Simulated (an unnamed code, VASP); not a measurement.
# Cross-check of ZnSe (Stilleite) between VASP and the unnamed code, part 2 of 2

One calculation is typed for both programs; each brings its own data sets. How far apart do they land? The cell is taken from a series of runs on this material, whose earlier steps may have relaxed, scaled, displaced or heated it; both programs get it as it stands.

VASP 6.6.1 and the unnamed code.

So far: Set-up; VASP: zone-centre phonons, PBE.

## (3) the unnamed code: zone-centre phonons, PBE

Level of this step: the unnamed code beside VASP: Kohn-Sham DFT, plane waves, PBE (unnamed code).

The unnamed code runs on its PAW soft_1 files.

The same cell, functional and mesh now go to the unnamed code, which takes its cutoff from its data sets.

File input.yaml:

```yaml
crystal:
  lattice:
    - [-0.1194102833, 2.8615568155, 2.8615568155]
    - [2.8615568155, -0.1194102833, 2.8615568155]
    - [2.8615568155, 2.8615568155, -0.1194102833]
  atoms:
    - { symbol: Zn, position: [0.0029068247, 0.0029068247, 0.0029068247] }
    - { symbol: Se, position: [0.7470931753, 0.7470931753, 0.7470931753] }
kpoints:
  mp_grid: { grid: [12, 12, 12] }
hamiltonian:
  xc: pbe
  pseudopotentials: { kind: paw, paw: { folder: soft_1 } }
scf:
  occupations: { method: fixed }
output:
  eigenvalues: true
phonons:
  method: dfpt
  dielectric: true
  rigid_motions: translations
```

The run is started by

```sh
> dft run input.yaml --threads 4 --pin off --max-ram 10240MiB --backend cpu --events-out ev --progress --plain --runs-dir out
```

Numbers of over 12 decimals in the logs are rounded to 6 here.

The log of the run:

```text
Engine: dft, x86_64-unknown-linux-gnu
Pseudopotentials: kind: paw
Pseudopotential: Zn, paw, valence charge 12, recommended cutoff 420 eV (normal), soft_1/Zn.paw
Pseudopotential: Se, paw, valence charge 16, recommended cutoff 420 eV (normal), soft_1/Se.paw
Functional definition: PBE
  parameter kappa = 0.804
  parameter beta = 0.066725
  exchange = pbe_x(kappa = kappa, mu = beta*pi^2/3)
  correlation = pbe_c(beta = beta)
Crystal: 2 atoms, lattice volume = 49.795 Å³
Basis set: ecut = 420 eV, 965 PW (Γ), exchange–correlation on 60×60×60 points (8 copies of the dense FFT grid, shifted against one another)
Bands: 18, of which v1, the nominal top of the filled ones, is band 14 counted from 1 (13 counted from 0)
Symmetry: 6 space group operations
k-points: 476 of 1728 (irreducible under 2 space group operations, time reversal used)
Non-local potential: Zn, projectors of the file, l = 0: 2, l = 1: 2, l = 2: 3, l = 3: 1
Non-local potential: Se, projectors of the file, l = 0: 2, l = 1: 2, l = 2: 3, l = 3: 1
PAW form: soft (Blöchl's): semilocal exchange-correlation on the pseudo side does not see the compensation charge
PAW one-centre angular grid: Zn, 590 points (default); XC on 64 Gauss nodes
PAW one-centre angular grid: Se, 590 points (default); XC on 64 Gauss nodes
Initial density: superposition of atomic densities (chi_scale 0.1, normalization cell, long waves kept (reshape's long-wave potential 0.00 eV rms))
Initial wavefunctions: pseudopotential atomic-orbital guess
Functional: x = pbe(κ = 0.804, μ = 0.219515), c = pbe(β = 0.066725)
SCF iter   1: F=—  HF=-8789.857252 eV  |F-HF|=—  |Δ(HF+E_count)|=         —  Δρ=6.04e-2  dr2=1.13e0  ethr=3.10e-3  ⟨swp⟩=4.2  Hψ=40947  notcnv=0  defer=798
preconditioner: auto → none  [insulator: Δε(μ)=0.627 eV  Ē_g=12.380 eV  n_scr=14 (ndim 8)  ℏωp=22.3 eV  f_vac=0.093  ε∞_Penn≈4.3]
SCF iter   2: F=—  HF=-8789.595761 eV  |F-HF|=—  |Δ(HF+E_count)|=   2.61e-1  Δρ=2.44e-2  dr2=2.13e-1  ethr=3.10e-3  ⟨swp⟩=3.0  Hψ=18944  notcnv=0  defer=920
SCF iter   3: F=—  HF=-8789.502612 eV  |F-HF|=—  |Δ(HF+E_count)|=   9.31e-2  Δρ=1.16e-2  dr2=3.58e-2  ethr=7.60e-4  ⟨swp⟩=2.0  Hψ=17196  notcnv=0  defer=915
SCF iter   4: F=—  HF=-8789.497196 eV  |F-HF|=—  |Δ(HF+E_count)|=   5.42e-3  Δρ=2.71e-3  dr2=2.22e-3  ethr=1.28e-4  ⟨swp⟩=2.0  Hψ=17168  notcnv=0  defer=920
SCF iter   5: F=—  HF=-8789.497334 eV  |F-HF|=—  |Δ(HF+E_count)|=   1.38e-4  Δρ=1.01e-3  dr2=3.28e-4  ethr=7.93e-6  ⟨swp⟩=2.0  Hψ=13812  notcnv=0  defer=944
SCF iter   6: F=—  HF=-8789.497445 eV  |F-HF|=—  |Δ(HF+E_count)|=   1.11e-4  Δρ=7.48e-5  dr2=2.22e-6  ethr=1.17e-6  ⟨swp⟩=2.2  Hψ=14091  notcnv=0  defer=945
SCF iter   7: F=—  HF=-8789.497446 eV  |F-HF|=—  |Δ(HF+E_count)|=   5.43e-7  Δρ=2.82e-5  dr2=3.38e-7  ethr=7.92e-9  ⟨swp⟩=2.0  Hψ=15232  notcnv=0  defer=9
SCF iter   8: F=—  HF=-8789.497445 eV  |F-HF|=—  |Δ(HF+E_count)|=   6.78e-8  Δρ=7.93e-6  dr2=1.78e-8  ethr=1.21e-9  ⟨swp⟩=2.0  Hψ=12376  notcnv=0  defer=9
SCF iter   9: F=—  HF=-8789.497445 eV  |F-HF|=—  |Δ(HF+E_count)|=   1.16e-9  Δρ=2.13e-6  dr2=1.31e-9  ethr=6.36e-11  ⟨swp⟩=2.0  Hψ=12374  notcnv=0  defer=9
SCF iter  10: F=-8789.497445 eV  HF=-8789.497445 eV  |F-HF|=2.18e-11  |Δ(HF+E_count)|=  1.82e-10  Δρ=1.52e-7  dr2=1.08e-11  ethr=1.00e-12  ⟨swp⟩=7.0  Hψ=57777  notcnv=0
SCF 1 converged in 10 iterations: F = -8789.497445 eV  dr2 = 1.08e-11
  greatest PAW one-centre occupation: 1.000 electrons in one spin orbital (limit 2), on the Se atom at site 1 (counted from 0), in its partial waves of l = 2
NSCF: frozen V_eff on 5 k-points
DFPT response loops at Γ: preconditioner auto → none (the input reference at scf.mixing.eps_inf says where Resta's filter doesn't serve); β = 0.50; Broyden in place of MSR1
── the response to a field inside a basis, on 14×14×14 k-points: an SCF that follows is theirs, and a resumed run solves both again ──
Bands: 15, of which v1, the nominal top of the filled ones, is band 14 counted from 1 (13 counted from 0)
k-points: 280
Initial density: handed on by an earlier stage of this run
Initial wavefunctions: pseudopotential atomic-orbital guess (no wavefunctions were taken with the density)
Eigensolver: Dense (280 Hₖ)
SCF iter   1: F=—  HF=-8789.496023 eV  |F-HF|=—  |Δ(HF+E_count)|=         —  Δρ=2.04e-4  dr2=7.28e-6  ethr=1.00e-1
preconditioner: auto → none  [insulator: Δε(μ)=0.847 eV  Ē_g=9.011 eV  n_scr=14 (ndim 8)  ℏωp=22.3 eV  f_vac=0.140  ε∞_Penn≈7.1]
SCF iter   2: F=—  HF=-8789.496022 eV  |F-HF|=—  |Δ(HF+E_count)|=   4.15e-7  Δρ=2.29e-4  dr2=1.11e-5  ethr=2.60e-8
SCF iter   3: F=—  HF=-8789.496028 eV  |F-HF|=—  |Δ(HF+E_count)|=   6.06e-6  Δρ=2.00e-4  dr2=1.15e-5  ethr=2.60e-8
SCF iter   4: F=-8789.496023 eV  HF=-8789.496023 eV  |F-HF|=2.45e-8  |Δ(HF+E_count)|=   5.77e-6  Δρ=1.25e-5  dr2=4.50e-8  ethr=2.60e-8
SCF 1 converged in 4 iterations: F = -8789.496023 eV  dr2 = 4.50e-8
DFPT response loops at Γ: mixed as the last ones told, above
WARN: field response: ε∞ stands inside a basis, on 14×14×14 points; the force constants stand on the 12×12×12 k-mesh, whose period is 11.09 times the interband length at k = (0.0000, 0.0000, 0.0000), direct gap 0.791 eV, under 14: take them and everything formed from them as unconverged, and compare with a denser kpoints.mp_grid
SCF converged after 10 iterations
Free energy (F): -8789.497445 eV
Harris-Foulkes:  -8789.497445 eV  (|F-HF|=2.18e-11)
Internal energy: -8789.497445 eV  (E = F + TS)
E sigma→0 (E₀):  -8789.497445 eV
Fermi energy:    5.525370 eV
--- Per-component energies (eV) ---
  E_band       = -413.877801
  E_kinetic    = 255.898054
  E_local      = -4973.021139  (includes V_loc(G=0)·N_el)
  E_nonlocal   = 466.725351
  E_hartree    = 2292.899054
  E_xc         = -162.394844
  E_vxc        = -139.856187  (∫ρ·V_xc dr)
  E_paw        = -4028.580515  (= ΣΔE_a)
  E_vpaw       = -609.421415  (= ΣTr[D̂ρ^β])
  E_aug_tail   = -0.000578  (compensation charges beyond the density's cutoff)
  E_ewald      = -2641.022827
  E_smearing   = -0.000000  (= −TS)
  E_closure    = -0.000000  (closes the sum)
  Σ components = -8789.497445   (vs F -8789.497445, Δ=0.00e0)
--- Band table (eV; the first three rows and the last of 476) ---
  k-point 0: bands = [... 10 lower, -0.5768, 5.3080, 5.3080, 5.5254, 6.3160, 11.0037, 11.0037, 11.7426]
  k-point 1: bands = [... 10 lower, -0.5768, 4.5846, 5.2546, 5.4706, 6.9346, 10.9918, 11.1141, 11.7865]
  k-point 2: bands = [... 10 lower, -0.5761, 3.5253, 5.1165, 5.3215, 7.6270, 11.0918, 11.3852, 11.9690]
  k-point 475: bands = [... 10 lower, -0.4219, 0.8090, 4.4556, 4.4556, 7.3854, 11.4921, 11.4921, 13.6716]
--- Phonons (Γ-DFPT): 2 representative perturbations + reference, on 476 of 1728 k-points (Σ response iterations 6) ---
  k mesh reduced under 2 symmetry operations, with k and −k counted as one. Each operation leaves every solved perturbation unchanged. A smaller set is not considered because the run solves the response to a homogeneous field
  ASR residual: 6.164e-5 → 0.000e0 eV/Å²; symmetrization residual: 1.466e-6 eV/Å²
  ASR residual per site (eV/Å²): 4.25e-5 6.16e-5
  Γ frequencies (cm⁻¹): 0.00 0.00 0.00 167.43 167.43 189.92
  ε∞ (high-frequency dielectric tensor):
        7.670857    -0.098882    -0.098882
       -0.098882     7.670857    -0.098882
       -0.098882    -0.098882     7.670857
  ε⁰ (static dielectric tensor: ions relaxed, cell fixed):
       12.112173    -0.715234    -0.715234
       -0.715234    12.112173    -0.715234
       -0.715234    -0.715234    12.112173
  ε⁰ − ε∞ (ionic part):
        4.441317    -0.616352    -0.616352
       -0.616352     4.441317    -0.616352
       -0.616352    -0.616352     4.441317
  softest optical mode at Γ: 167.43 cm⁻¹; the repairs (sum rule, projections) moved no ω² at Γ by more than (0.50 cm⁻¹)²
  Born effective charges Z* (e; rows j = field, columns β = displacement):
    site 0:
         2.19247   -0.07289   -0.07289
        -0.07289    2.19247   -0.07289
        -0.07289   -0.07289    2.19247
    site 1:
        -2.19247    0.07289    0.07289
         0.07289   -2.19247    0.07289
         0.07289    0.07289   -2.19247
  Z* charge neutrality: 4.239e-4 e pre-enforcement
  solved inside a basis spanned on kpoints, on 14×14×14 k-points transformed towards the longest dipole: ε∞ is read to err by 2.2e-2, Z* by 1.7e-2 e (field_mesh: kpoints solves on kpoints); Z* is corrected for what the basis lacks
  optical modes at Γ without the LO–TO term, one row a degenerate level:
      ω (cm⁻¹)  modes    IR ((D/Å)²/amu)
        167.43      2             6.6203
        189.92      1             2.7019
  optical modes at Γ + LO–TO along q̂ = [1.0000, 0.0000, 0.0000]:
      ω (cm⁻¹)  modes    IR ((D/Å)²/amu)
        167.43      1             3.3101
        181.23      1             3.0204
        220.47      1             2.9917
  optical modes at Γ + LO–TO along q̂ = [0.0000, 1.0000, 0.0000]:
      ω (cm⁻¹)  modes    IR ((D/Å)²/amu)
        167.43      1             3.3101
        181.23      1             3.0204
        220.47      1             2.9917
  optical modes at Γ + LO–TO along q̂ = [0.0000, 0.0000, 1.0000]:
      ω (cm⁻¹)  modes    IR ((D/Å)²/amu)
        167.43      1             3.3101
        181.23      1             3.0204
        220.47      1             2.9917
```

It took 2.3 min on 4 threads of AMD EPYC (Zen 3), shared host; peak memory 1.8 GiB.

In the SCF lines HF is the Harris–Foulkes energy and dr2 the Hartree energy of the density residual, in eV; the loop may stop once dr2 is under the threshold and the program's other checks hold. Hψ counts applications of the Hamiltonian.

## (4) Differences

Known differences besides the potentials themselves: fixed occupations in the unnamed code, narrow Gaussian smearing in VASP; VASP's response is taken on the typed mesh, the unnamed code refines its own for the field response alone; the data sets hold 28 valence electrons in the unnamed code (on its PAW soft_1 files) and 18 in VASP; the cutoff is 420 eV in the unnamed code and 500 eV in VASP. Total energies have different zeros and are not compared.

Compared:

```csv
quantity,unnamed code,VASP,difference
ε∞ xx,7.67,7.88,-2.61 %
ε∞ yy,7.67,7.88,-2.61 %
ε∞ zz,7.67,7.88,-2.61 %
Born charge of Zn1 (mean of the diagonal) (e),2.19,2.20,-0.01
Born charge of Se2 (mean of the diagonal) (e),-2.19,-2.20,+0.01
optical mode 1 to 2 (cm⁻¹),167.4,168.5,-0.61 %
optical mode 3 (cm⁻¹),189.9,191.7,-0.91 %
```

Modes are paired by rising frequency, not by their patterns, so a pair may set unlike modes beside each other; they are those without the splitting of longitudinal modes.

## (5) Results

* r.m.s. difference of the optical zone-centre modes, each program's sorted by frequency (zone-centre phonons, PBE): 1.3 cm⁻¹
* difference in ε∞ xx (zone-centre phonons, PBE): -2.6 %

What this shows: The r.m.s. difference of the optical zone-centre modes, each program's sorted by frequency is 1.3 cm⁻¹ (zone-centre phonons, PBE). The data sets hold unlike numbers of valence electrons (28 in the unnamed code and 18 in VASP), so part of the differences may come from the potentials. Among the rows given in per cent, the largest difference of the zone-centre phonons, PBE pair is in ε∞ xx, -2.6 %. How closely two codes agree says nothing of how well the functional describes the real material.

[Lines on the potential files, build, host, timing and source positions are cut from VASP's logs without a mark.]

[Logs are printed without paths, hosts, clocks, repeated set-up lines and the standing remarks that a program may print on its own settings, such as how far it seeks lower states.]

[Hosts, paths, dates, database ids (printed as entryN), source tags and the programs' standing remarks are cut or masked in the printed files.]

[VASP runs that did not converge can be left out without a line of their own.]
